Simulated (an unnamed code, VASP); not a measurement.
# Y3GaC: VASP beside the unnamed code, part 2 of 3

Wanted: the spread between two codes on one cell, functional and k mesh. The cell is taken from a series of runs on this material, whose earlier steps may have relaxed, scaled, displaced or heated it; both programs get it as it stands.

VASP 6.6.1 and the unnamed code.

So far: Starting point; VASP: zone-centre phonons, PBEsol.

## (2) VASP: zone-centre phonons, PBEsol (continued)

Level of this step: PBEsol; plane waves and PAW (Y_sv, Ga_d, C) (VASP).

OUTCAR, selected parts (step 2):

```text
ion  position               nearest neighbor table
   1  0.500  0.000  0.500-   5 2.43   5 2.43   4 3.43   2 3.43   2 3.43   4 3.43   2 3.43   3 3.43
                             3 3.43   2 3.43   3 3.43   4 3.43   4 3.43   3 3.43
   2  0.500  0.500  0.000-   5 2.43   5 2.43   4 3.43   1 3.43   1 3.43   3 3.43   3 3.43   1 3.43
                             4 3.43   1 3.43   3 3.43   4 3.43   3 3.43   4 3.43
   3  0.000  0.500  0.500-   5 2.43   5 2.43   4 3.43   1 3.43   2 3.43   4 3.43   1 3.43   4 3.43
                             4 3.43   1 3.43   2 3.43   2 3.43   2 3.43   1 3.43
   4  0.000  0.000  0.000-   1 3.43   2 3.43   3 3.43   1 3.43   3 3.43   2 3.43   3 3.43   3 3.43
                             1 3.43   2 3.43   1 3.43   2 3.43
   5  0.500  0.500  0.500-   1 2.43   2 2.43   3 2.43   2 2.43   1 2.43   3 2.43

  LATTYP: Found a simple cubic cell.
 ALAT       =     4.8538586106

 Subroutine GETGRP returns: Found 48 space group operations
 (whereof 48 operations were pure point group operations)

The static configuration has the point symmetry O_h .

 Found     35 irreducible k-points:

   k-points           NKPTS =     35   k-points in BZ     NKDIM =     35   number of bands    NBANDS=     31

   dimension x,y,z NGX =    40 NGY =   40 NGZ =   40
   dimension x,y,z NGXF=    80 NGYF=   80 NGZF=   80

   ENCUT  =  600.0 eV  44.10 Ry    6.64 a.u.   9.69  9.69  9.69*2*pi/ulx,y,z

   NELECT =      50.0000    total number of electrons

 k-points in reciprocal lattice and weights: Automatic mesh
   0.00000000  0.00000000  0.00000000       0.002
   0.12500000  0.00000000  0.00000000       0.012
   0.25000000  0.00000000  0.00000000       0.012
   0.37500000  0.00000000  0.00000000       0.012
   0.50000000  0.00000000  0.00000000       0.006
   0.12500000  0.12500000  0.00000000       0.023
   0.25000000  0.12500000  0.00000000       0.047
   0.37500000  0.12500000  0.00000000       0.047
   0.50000000  0.12500000  0.00000000       0.023
[...]
0.50000000  0.50000000  0.37500000       0.012
   0.50000000  0.50000000  0.50000000       0.002

 average (electrostatic) potential at core
       1 -36.4344       2 -36.4344       3 -36.4344       4 -65.5119       5 -49.8859

 Eigenvectors and eigenvalues of the dynamical matrix
 ----------------------------------------------------

   1 f  =    8.690430 THz    54.603581 2PiTHz  289.881534 cm-1    35.940713 meV
             X         Y         Z           dx          dy          dz
      2.426929  0.000000  2.426929     0.049992    0.059069   -0.000000
      2.426929  2.426929  0.000000     0.049992    0.016045    0.000000
      0.000000  2.426929  2.426929     0.184047    0.016045   -0.000000
      0.000000  0.000000  0.000000     0.066295    0.021277   -0.000000
      2.426929  2.426929  2.426929    -0.929165   -0.298210    0.000000

   2 f  =    8.690430 THz    54.603581 2PiTHz  289.881534 cm-1    35.940713 meV
             X         Y         Z           dx          dy          dz
      2.426929  0.000000  2.426929    -0.000000    0.000000   -0.052504
      2.426929  2.426929  0.000000    -0.000000    0.000000   -0.193294
      0.000000  2.426929  2.426929    -0.000000    0.000000   -0.052504
      0.000000  0.000000  0.000000    -0.000000    0.000000   -0.069626
      2.426929  2.426929  2.426929     0.000000   -0.000000    0.975847

   3 f  =    8.690430 THz    54.603581 2PiTHz  289.881534 cm-1    35.940713 meV
             X         Y         Z           dx          dy          dz
      2.426929  0.000000  2.426929    -0.016045    0.184047    0.000000
      2.426929  2.426929  0.000000    -0.016045    0.049992   -0.000000
      0.000000  2.426929  2.426929    -0.059069    0.049992    0.000000
      0.000000  0.000000  0.000000    -0.021277    0.066295    0.000000
      2.426929  2.426929  2.426929     0.298210   -0.929165   -0.000000

   4 f  =    5.894265 THz    37.034757 2PiTHz  196.611505 cm-1    24.376709 meV
             X         Y         Z           dx          dy          dz
      2.426929  0.000000  2.426929     0.014648    0.019705   -0.390638
      2.426929  2.426929  0.000000     0.014648   -0.009395    0.819363
      0.000000  2.426929  2.426929    -0.030725   -0.009395   -0.390638
      0.000000  0.000000  0.000000     0.003467   -0.002224   -0.092456
      2.426929  2.426929  2.426929    -0.004262    0.002734    0.113666

   5 f  =    5.894265 THz    37.034757 2PiTHz  196.611505 cm-1    24.376709 meV
             X         Y         Z           dx          dy          dz
      2.426929  0.000000  2.426929     0.301433   -0.522318    0.005315
      2.426929  2.426929  0.000000     0.301433    0.249019   -0.011147
      0.000000  2.426929  2.426929    -0.632256    0.249019    0.005315
      0.000000  0.000000  0.000000     0.071343    0.058938    0.001258
      2.426929  2.426929  2.426929    -0.087709   -0.072458   -0.001546

   6 f  =    5.894265 THz    37.034757 2PiTHz  196.611505 cm-1    24.376709 meV
             X         Y         Z           dx          dy          dz
      2.426929  0.000000  2.426929    -0.248645   -0.632047   -0.016571
      2.426929  2.426929  0.000000    -0.248645    0.301333    0.034757
      0.000000  2.426929  2.426929     0.521533    0.301333   -0.016571
      0.000000  0.000000  0.000000    -0.058849    0.071320   -0.003922
      2.426929  2.426929  2.426929     0.072349   -0.087680    0.004822

   7 f  =    2.718855 THz    17.083070 2PiTHz   90.691240 cm-1    11.244276 meV
             X         Y         Z           dx          dy          dz
      2.426929  0.000000  2.426929     0.687806    0.000000    0.136675
      2.426929  2.426929  0.000000    -0.687806   -0.090792    0.000000
      0.000000  2.426929  2.426929    -0.000000    0.090792   -0.136675
      0.000000  0.000000  0.000000    -0.000000   -0.000000    0.000000
      2.426929  2.426929  2.426929    -0.000000   -0.000000    0.000000

   8 f  =    2.718855 THz    17.083070 2PiTHz   90.691240 cm-1    11.244276 meV
             X         Y         Z           dx          dy          dz
      2.426929  0.000000  2.426929     0.159823   -0.000000   -0.646623
      2.426929  2.426929  0.000000    -0.159823    0.237350   -0.000000
      0.000000  2.426929  2.426929     0.000000   -0.237350    0.646623
      0.000000  0.000000  0.000000     0.000000    0.000000    0.000000
      2.426929  2.426929  2.426929     0.000000    0.000000   -0.000000

   9 f  =    2.718855 THz    17.083070 2PiTHz   90.691240 cm-1    11.244276 meV
             X         Y         Z           dx          dy          dz
      2.426929  0.000000  2.426929     0.037149    0.000000    0.251393
      2.426929  2.426929  0.000000    -0.037149    0.659865    0.000000
      0.000000  2.426929  2.426929     0.000000   -0.659865   -0.251393
      0.000000  0.000000  0.000000    -0.000000   -0.000000    0.000000
      2.426929  2.426929  2.426929    -0.000000   -0.000000   -0.000000

  10 f  =    2.467666 THz    15.504800 2PiTHz   82.312462 cm-1    10.205440 meV
             X         Y         Z           dx          dy          dz
      2.426929  0.000000  2.426929     0.021558   -0.007082   -0.308343
      2.426929  2.426929  0.000000     0.021558   -0.011257   -0.193984
      0.000000  2.426929  2.426929     0.013563   -0.011257   -0.308343
      0.000000  0.000000  0.000000    -0.061189    0.031951    0.875187
      2.426929  2.426929  2.426929     0.000640   -0.000334   -0.009160

  11 f  =    2.467666 THz    15.504800 2PiTHz   82.312462 cm-1    10.205440 meV
             X         Y         Z           dx          dy          dz
      2.426929  0.000000  2.426929     0.277544   -0.084511    0.024309
      2.426929  2.426929  0.000000     0.277544   -0.134334    0.015293
      0.000000  2.426929  2.426929     0.174607   -0.134334    0.024309
      0.000000  0.000000  0.000000    -0.787768    0.381287   -0.068997
      2.426929  2.426929  2.426929     0.008245   -0.003991    0.000722

  12 f  =    2.467666 THz    15.504800 2PiTHz   82.312462 cm-1    10.205440 meV
             X         Y         Z           dx          dy          dz
      2.426929  0.000000  2.426929     0.134803    0.175132   -0.000738
      2.426929  2.426929  0.000000     0.134803    0.278379   -0.000464
      0.000000  2.426929  2.426929     0.084806    0.278379   -0.000738
      0.000000  0.000000  0.000000    -0.382617   -0.790138    0.002095
      2.426929  2.426929  2.426929     0.004005    0.008270   -0.000022

  13 f/i=    0.049458 THz     0.310754 2PiTHz    1.649740 cm-1     0.204542 meV
             X         Y         Z           dx          dy          dz
      2.426929  0.000000  2.426929     0.483935   -0.117391    0.029811
      2.426929  2.426929  0.000000     0.483935   -0.116595    0.030015
      0.000000  2.426929  2.426929     0.487241   -0.116595    0.029811
      0.000000  0.000000  0.000000     0.450885   -0.108632    0.027775
      2.426929  2.426929  2.426929     0.180757   -0.043550    0.011135

  14 f/i=    0.049458 THz     0.310754 2PiTHz    1.649740 cm-1     0.204542 meV
             X         Y         Z           dx          dy          dz
      2.426929  0.000000  2.426929    -0.116898   -0.488089    0.001627
      2.426929  2.426929  0.000000    -0.116898   -0.484776    0.001638
      0.000000  2.426929  2.426929    -0.117696   -0.484776    0.001627
      0.000000  0.000000  0.000000    -0.108914   -0.451669    0.001516
      2.426929  2.426929  2.426929    -0.043663   -0.181071    0.000608

  15 f/i=    0.049458 THz     0.310754 2PiTHz    1.649740 cm-1     0.204542 meV
             X         Y         Z           dx          dy          dz
      2.426929  0.000000  2.426929     0.028600   -0.008626   -0.497779
      2.426929  2.426929  0.000000     0.028600   -0.008568   -0.501181
      0.000000  2.426929  2.426929     0.028795   -0.008568   -0.497779
      0.000000  0.000000  0.000000     0.026647   -0.007982   -0.463784
      2.426929  2.426929  2.426929     0.010683   -0.003200   -0.185928

 ELASTIC MODULI CONTR FROM IONIC RELAXATION (kBar)
 Direction    XX          YY          ZZ          XY          YZ          ZX
 --------------------------------------------------------------------------------
 XX           0.0000      0.0000      0.0000      0.0000      0.0000      0.0000
 YY           0.0000      0.0000      0.0000      0.0000      0.0000      0.0000
 ZZ           0.0000      0.0000      0.0000      0.0000      0.0000      0.0000
 XY           0.0000      0.0000      0.0000      0.0000      0.0000      0.0000
 YZ           0.0000      0.0000      0.0000      0.0000      0.0000      0.0000
 ZX           0.0000      0.0000      0.0000      0.0000      0.0000      0.0000
 --------------------------------------------------------------------------------
```

(Part 2 of 3 ends here.)

[Lines on the potential files, build, host, timing and source positions are cut from VASP's logs without a mark.]

[Logs are printed without paths, hosts, clocks, repeated set-up lines and the standing remarks that a program may print on its own settings, such as how far it seeks lower states.]

[Hosts, paths, dates, database ids (printed as entryN), source tags and the programs' standing remarks are cut or masked in the printed files.]

[VASP runs that did not converge can be left out without a line of their own.]
